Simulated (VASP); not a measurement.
# AlAg (R-3m) in VASP: single point with LDA

Aim: the single point of AlAg with LDA.

All numbers are computed with VASP 6.6.1; they aren't measurements. Logs are shortened: lines on timing, memory, paths and dates and some standing lists are left out, and cuts for length are marked.

**1. The cell of the first run**

The structure is trigonal, space group R-3m (No. 166). The conventional cell has a = 3.043 Å, b = 3.043 Å, c = 25.079 Å, α = 90.00°, β = 90.00°, γ = 120.00°. Within 3.5 Å of Al (site symmetry 3m) lie 9 Al at 2.63 to 3.04 Å and 3 Ag at 2.68 Å. Ag (site symmetry 3m) has 3 Al at 2.68 Å and 9 Ag at 2.94 to 3.04 Å within 3.5 Å.

**2. Single point, LDA (strained)**

Input file INCAR:

```
SYSTEM = AlAg
PREC     = Accurate       ! precision mode
ENCUT    = 520            ! plane-wave cutoff, eV
EDIFF    = 1E-6           ! SCF threshold, eV
ISMEAR   = 0              ! smearing method
SIGMA    = 0.1            ! smearing width, eV
LREAL    = .FALSE.        ! projectors in reciprocal space
LASPH    = .TRUE.         ! aspherical terms in the spheres
NELM     = 100            ! most SCF steps
ALGO     = Normal         ! electronic algorithm
ISIF     = 2              ! what is computed and relaxed
LWAVE    = .FALSE.        ! write WAVECAR
LCHARG   = .FALSE.        ! write CHGCAR
NBANDS   = 22             ! bands
```

Input file KPOINTS:

```
Automatic mesh
0
G
  18 18 18
  0 0 0
```

Input file POSCAR:

```
AlAg
1.0
    1.5217471178      0.8785811082      8.3597372597
   -1.5217471178      0.8785811082      8.3597372597
    0.0000000000     -1.7571622163      8.3597372597
Al Ag
2 2
Direct
    0.3722641837      0.3722641837      0.3722641837
    0.6277358163      0.6277358163      0.6277358163
    0.8803552776      0.8803552776      0.8803552776
    0.1196447224      0.1196447224      0.1196447224
```

Potentials or basis: VASP PAW LDA potentials, release 64 (Al, Ag).

Started as:

```bash
$ cat potpaw_LDA.64/Al/POTCAR potpaw_LDA.64/Ag/POTCAR > POTCAR
$ mpirun -np 1 vasp_std > vasp.out
```

OUTCAR:

```text
SYSTEM = AlAg
   PREC = Accurate
   ENCUT = 520
   EDIFF = 1E-6
   ISMEAR = 0
   LREAL = .FALSE.
   LASPH = .TRUE.
   NELM = 100
   ISIF = 2

 ion  position               nearest neighbor table
   1  0.372  0.372  0.372-   2 2.63   2 2.63   2 2.63   4 2.68   4 2.68   4 2.68
   2  0.628  0.628  0.628-   1 2.63   1 2.63   1 2.63   3 2.68   3 2.68   3 2.68
   3  0.880  0.880  0.880-   2 2.68   2 2.68   2 2.68   4 2.94   4 2.94   4 2.94
   4  0.120  0.120  0.120-   1 2.68   1 2.68   1 2.68   3 2.94   3 2.94   3 2.94

  LATTYP: Found a trigonal (rhomboedric) cell.
 ALAT       =     8.5424133654
 COS(alpha) =     0.9365321473

  Lattice vectors:

 A1 = (   1.5217471178,   0.8785811082,   8.3597372597)
 A2 = (  -1.5217471178,   0.8785811082,   8.3597372597)
 A3 = (   0.0000000000,  -1.7571622163,   8.3597372597)

Analysis of symmetry for initial positions (statically):
=====================================================================
 Subroutine PRICEL returns:
 Original cell was already a primitive cell.

 Routine SETGRP: Setting up the symmetry group for a
 trigonal (rhombohedral) supercell.

 Subroutine GETGRP returns: Found 12 space group operations
 (whereof 12 operations were pure point group operations)
 out of a pool of 12 trial point group operations.

The static configuration has the point symmetry D_3d.

Analysis of symmetry for dynamics (positions and initial velocities):
=====================================================================
 Subroutine PRICEL returns:
 Original cell was already a primitive cell.

 Routine SETGRP: Setting up the symmetry group for a
 trigonal (rhombohedral) supercell.

 Subroutine GETGRP returns: Found 12 space group operations
 (whereof 12 operations were pure point group operations)
 out of a pool of 12 trial point group operations.

The dynamic configuration has the point symmetry D_3d.

 Subroutine INISYM returns: Found 12 space group operations
 (whereof 12 operations are pure point group operations),
 and found     1 'primitive' translations

----------------------------------------------------------------------------------------

                                     Primitive cell

  volume of cell :      67.0607

  direct lattice vectors                    reciprocal lattice vectors
     1.521747118  0.878581108  8.359737260     0.328569704  0.189699807  0.039873661
    -1.521747118  0.878581108  8.359737260    -0.328569704  0.189699807  0.039873661
     0.000000000 -1.757162216  8.359737260     0.000000000 -0.379399614  0.039873661

  length of vectors
     8.542413365  8.542413365  8.542413365     0.381489156  0.381489156  0.381489156

  position of ions in fractional coordinates (direct lattice)
     0.372264184  0.372264184  0.372264184
     0.627735816  0.627735816  0.627735816
     0.880355278  0.880355278  0.880355278
     0.119644722  0.119644722  0.119644722

  ion indices of the primitive-cell ions
   primitive index   ion index
                 1           1
                 2           2
                 3           3
                 4           4

----------------------------------------------------------------------------------------

 KPOINTS: Automatic mesh

Automatic generation of k-mesh.
 Grid dimensions read from file:
 generate k-points for:   18   18   18

 Generating k-lattice:

  Cartesian coordinates                     Fractional coordinates (reciprocal lattice)
     0.018253872  0.010538878  0.002215203     0.055555556  0.000000000  0.000000000
    -0.018253872  0.010538878  0.002215203     0.000000000  0.055555556  0.000000000
     0.000000000 -0.021077756  0.002215203     0.000000000  0.000000000  0.055555556

  Length of vectors
     0.021193842  0.021193842  0.021193842

  Shift w.r.t. Gamma in fractional coordinates (k-lattice)
     0.000000000  0.000000000  0.000000000

 Subroutine IBZKPT returns following result:
 ===========================================

 Found    580 irreducible k-points:

 Following reciprocal coordinates:
            Coordinates               Weight
  0.000000  0.000000  0.000000      1.000000
  0.055556  0.000000  0.000000      6.000000
  0.111111  0.000000  0.000000      6.000000
  0.166667  0.000000  0.000000      6.000000
  0.222222  0.000000  0.000000      6.000000
  0.277778 -0.000000 -0.000000      6.000000
[... 16 lines left out ...]
 -0.277778  0.055556  0.000000     12.000000
 -0.222222  0.055556  0.000000     12.000000
 [... further k-points ...]
   k-points           NKPTS =    580   k-points in BZ     NKDIM =    580   number of bands    NBANDS=     22
   number of dos      NEDOS =    301   number of ions     NIONS =      4
   total plane-waves  NPLWV = 262144
   dimension x,y,z NGX =    64 NGY =   64 NGZ =   64
   dimension x,y,z NGXF=   128 NGYF=  128 NGZF=  128
   ions per type =               2   2
   NGX,Y,Z   is equivalent  to a cutoff of  12.46, 12.46, 12.46 a.u.
   NGXF,Y,Z  is equivalent  to a cutoff of  24.91, 24.91, 24.91 a.u.
 SYSTEM =  AlAg
   PREC   = accura    normal or accurate (medium, high low for compatibility)
   ISTART =      0    job   : 0-new  1-cont  2-samecut
   ICHARG =      2    charge: 1-file 2-atom 10-const
   ISPIN  =      1    spin polarized calculation?
   LNONCOLLINEAR =      F non collinear calculations
   LSORBIT =      F    spin-orbit coupling
   LASPH  =      T    aspherical Exc in radial PAW
   ENCUT  =  520.0 eV  38.22 Ry    6.18 a.u.  15.88 15.88 15.88*2*pi/ulx,y,z
   NELM   =    100;   NELMIN=  2; NELMDL= -5     # of ELM steps
   EDIFF  = 0.1E-05   stopping-criterion for ELM
   LREAL  =      F    real-space projection
   EDIFFG = 0.1E-04   stopping-criterion for IOM
   NSW    =      0    number of steps for IOM
   IBRION =     -1    ionic relax: 0-MD 1-quasi-New 2-CG
   NFREE  =      0    steps in history (QN), initial steepest desc. (CG)
   ISIF   =      2    stress and relaxation
   ISYM   =      2    0-nonsym 1-usesym 2-fastsym
   POTIM  = 0.5000    time-step for ionic-motion
   TEBEG  =    0.0;   TEEND  =   0.0 temperature during run
   PSTRESS=    0.0 pullay stress
   NELECT =      28.0000    total number of electrons
   NUPDOWN=      -1.0000    fix difference up-down
   EMIN   =  10.00;   EMAX   =-10.00  energy-range for DOS
   EFERMI =   0.00;   METHOD = LEGACY
   ISMEAR =     0;   SIGMA  =   0.10  broadening in eV -4-tet -1-fermi 0-gaus
   EFERMI_NEDOS =   21; number of points for ismear=-14 and -15
   IALGO  =     38    algorithm
   IMIX   =      4    mixing-type and parameters
     AMIX     =   0.40;   BMIX     =  1.00
     AMIX_MAG =   1.60;   BMIX_MAG =  1.00
  volume/ion in A,a.u.               =      16.77       113.14
  Fermi-wavevector in a.u.,A,eV,Ry     =   1.223596  2.312261 20.370473  1.497188
  Thomas-Fermi vector in A             =   2.358701
   LORBIT       =      0    0 simple, 1 ext, 2 COOP (PROOUT), +10 PAW based schemes
   GGA     = CA    functional components
   LHFCALC =     F    Hartree Fock is set to
   AEXX    =    0.0000 exact exchange contribution
   IVDW    =     0    specifies the selected vdW correction
   LEPSILON=     F    determine dielectric tensor
   LRPA    =     F    only Hartree local field effects (RPA)
 non-spin polarized calculation
 Gauss-broadening in eV      SIGMA  =   0.10
  energy-cutoff  :      520.00
  volume of cell :       67.06
 maximum number of plane-waves:      1832
   NGX = 31   NGY = 31   NGZ = 31

 number of electron      28.0000006 magnetization

 Free energy of the ion-electron system (eV)
  ---------------------------------------------------
  ext. energy  EPLUGINS =         0.00000000
  ---------------------------------------------------
  free energy    TOTEN  =       -15.95697731 eV

  energy without entropy =      -15.95109502  energy(sigma->0) =      -15.95403617

 E-fermi :   8.0483     XC(G=0): -11.4699

 val. band max:        8.0464603264   @ k =   0.2222   0.2222   0.0000
 cond. band min:       8.0584022247   @ k =  -0.3333   0.3889   0.2778
 fundamental gap:      0.0119418983
 Fermi energy:         8.0482600637

 k-point     1 :       0.0000    0.0000    0.0000
  band No.  band energies     occupation
      1      -2.2935      2.00000
      2       0.4290      2.00000
      3       1.2714      2.00000
      4       1.9158      2.00000
      5       2.9436      2.00000
      6       2.9436      2.00000
[... 14 lines left out ...]
     21      18.7739      0.00000
     22      20.1585      0.00000

 k-point     2 :       0.0556    0.0000    0.0000
  band No.  band energies     occupation
      1      -2.2286      2.00000
      2       0.4796      2.00000
      3       1.3490      2.00000
      4       1.9429      2.00000
      5       2.9350      2.00000
      6       2.9369      2.00000
[... 14 lines left out ...]
     21      18.7853      0.00000
     22      19.1356      0.00000

 k-point     3 :       0.1111    0.0000    0.0000
  band No.  band energies     occupation
      1      -2.0349      2.00000
      2       0.6271      2.00000
      3       1.5700      2.00000
      4       2.0163      2.00000
      5       2.8645      2.00000
      6       2.9266      2.00000
[... 14 lines left out ...]
     21      18.3801      0.00000
     22      19.4498      0.00000

 k-point     4 :       0.1667    0.0000    0.0000
  band No.  band energies     occupation
      1      -1.7155      2.00000
      2       0.8556      2.00000
      3       1.8817      2.00000
      4       2.1084      2.00000
      5       2.7812      2.00000
      6       2.8805      2.00000
[... 14 lines left out ...]
     21      18.0596      0.00000
     22      19.0047      0.00000

 k-point     5 :       0.2222    0.0000    0.0000
  band No.  band energies     occupation
      1      -1.2763      2.00000
      2       1.1312      2.00000
      3       2.0804      2.00000
      4       2.2135      2.00000
      5       2.6952      2.00000
      6       2.7962      2.00000
[... 14 lines left out ...]
     21      16.9731      0.00000
     22      18.4490      0.00000

 k-point     6 :       0.2778   -0.0000   -0.0000
  band No.  band energies     occupation
      1      -0.7281      2.00000
      2       1.4020      2.00000
      3       2.0536      2.00000
      4       2.1971      2.00000
      5       2.6041      2.00000
      6       2.9262      2.00000
[... 14 lines left out ...]
     21      16.3623      0.00000
     22      17.8033      0.00000

 k-point     7 :       0.3333    0.0000    0.0000
  band No.  band energies     occupation
      1      -0.0932      2.00000
      2       1.6205      2.00000
      3       1.9672      2.00000
      4       2.0498      2.00000
      5       2.5648      2.00000
      6       3.0416      2.00000
[... 324 lines left out ...]
      6       2.8969      2.00000
[... 14 lines left out ...]
     21      14.6112      0.00000
     22      15.5881      0.00000

 k-point    21 :      -0.3889    0.0556    0.0000
  band No.  band energies     occupation
      1       0.9279      2.00000
      2       1.7168      2.00000
      3       1.8724      2.00000
      4       2.0392      2.00000
      5       2.5939      2.00000
      6       2.9353      2.00000
[... 14 lines left out ...]
     21      14.9628      0.00000
     22      15.5773      0.00000

 k-point    22 :      -0.3333    0.0556    0.0000
  band No.  band energies     occupation
      1       0.2914      2.00000
      2       1.6863      2.00000
      3       1.9535      2.00000
      4       1.9996      2.00000
      5       2.5945      2.00000
      6       2.9869      2.00000
[... 14 lines left out ...]
     21      15.6825      0.00000
     22      16.0270      0.00000

 k-point    23 :      -0.2778    0.0556    0.0000
  band No.  band energies     occupation
      1      -0.3725      2.00000
      2       1.5171      2.00000
      3       2.0517      2.00000
      4       2.1486      2.00000
      5       2.6141      2.00000
      6       2.9737      2.00000
[... 14 lines left out ...]
     21      16.0742      0.00000
     22      17.2030      0.00000

 k-point    24 :      -0.2222    0.0556    0.0000
  band No.  band energies     occupation
      1      -0.9691      2.00000
      2       1.2927      2.00000
      3       2.1177      2.00000
      4       2.2743      2.00000
      5       2.6511      2.00000
      6       2.7899      2.00000
[... 14 lines left out ...]
     21      16.6361      0.00000
     22      18.4499      0.00000

 [... further k-points ...]

------------------------ aborting loop because EDIFF is reached ----------------------------------------

  FORCE on cell =-STRESS in cart. coord.  units (eV):
  Direction    XX          YY          ZZ          XY          YZ          ZX
  --------------------------------------------------------------------------------------
  -------------------------------------------------------------------------------------
  Total       -2.6641545     -2.6641545      0.7242512      0.0000000      0.0000000      0.0000000
  in kB      -63.6504918    -63.6504918     17.3034048      0.0000000      0.0000000      0.0000000
  external PRESSURE =     -36.6658596 kB  Pullay stress =       0.0000000 kB

 VOLUME and BASIS-vectors are now :
 -----------------------------------------------------------------------------
  energy-cutoff  :      520.00
  volume of cell :       67.06
      direct lattice vectors                 reciprocal lattice vectors
     1.521747118  0.878581108  8.359737260     0.328569704  0.189699807  0.039873661
    -1.521747118  0.878581108  8.359737260    -0.328569704  0.189699807  0.039873661
     0.000000000 -1.757162216  8.359737260     0.000000000 -0.379399614  0.039873661

 POSITION                                       TOTAL-FORCE (eV/Angst)
 -----------------------------------------------------------------------------------
      0.00000      0.00000      9.33609         0.000000      0.000000      0.975165
      0.00000      0.00000     15.74312         0.000000     -0.000000     -0.975165
      0.00000      0.00000     22.07862         0.000000     -0.000000     -0.333577
      0.00000      0.00000      3.00060         0.000000      0.000000      0.333577
 -----------------------------------------------------------------------------------
    total drift:                                0.000000      0.000000      0.000000

  FREE ENERGIE OF THE ION-ELECTRON SYSTEM (eV)
  ---------------------------------------------------
  free  energy   TOTEN  =       -15.9569773128 eV

  energy  without entropy=      -15.9510950245  energy(sigma->0) =      -15.95403617
```

Run time: 44 min. Hardware: 1 thread of Intel Xeon 6975P-C (Granite Rapids), shared host; peak memory 0.96 GiB.

What came out:

```
Free energy            : -15.9570 eV
Pressure               : -3.7 GPa
Largest force          : 0.975 eV/Å
Band gap on the k mesh : zero (bands 14 and 15 overlap by 1.71 eV)
```

Forces in eV/Å, atoms in the order of the input:
```
Al   0.000  0.000  0.975
Al   0.000  0.000 -0.975
Ag   0.000  0.000 -0.334
Ag   0.000  0.000  0.334
```

Stress tensor (GPa, compression positive):
```
-6.37  0.00  0.00
 0.00 -6.37  0.00
 0.00  0.00  1.73
```

Caveat: the cell differs from its parent crystal (strained); the stress differs along the axes, from -6 to 2 GPa.
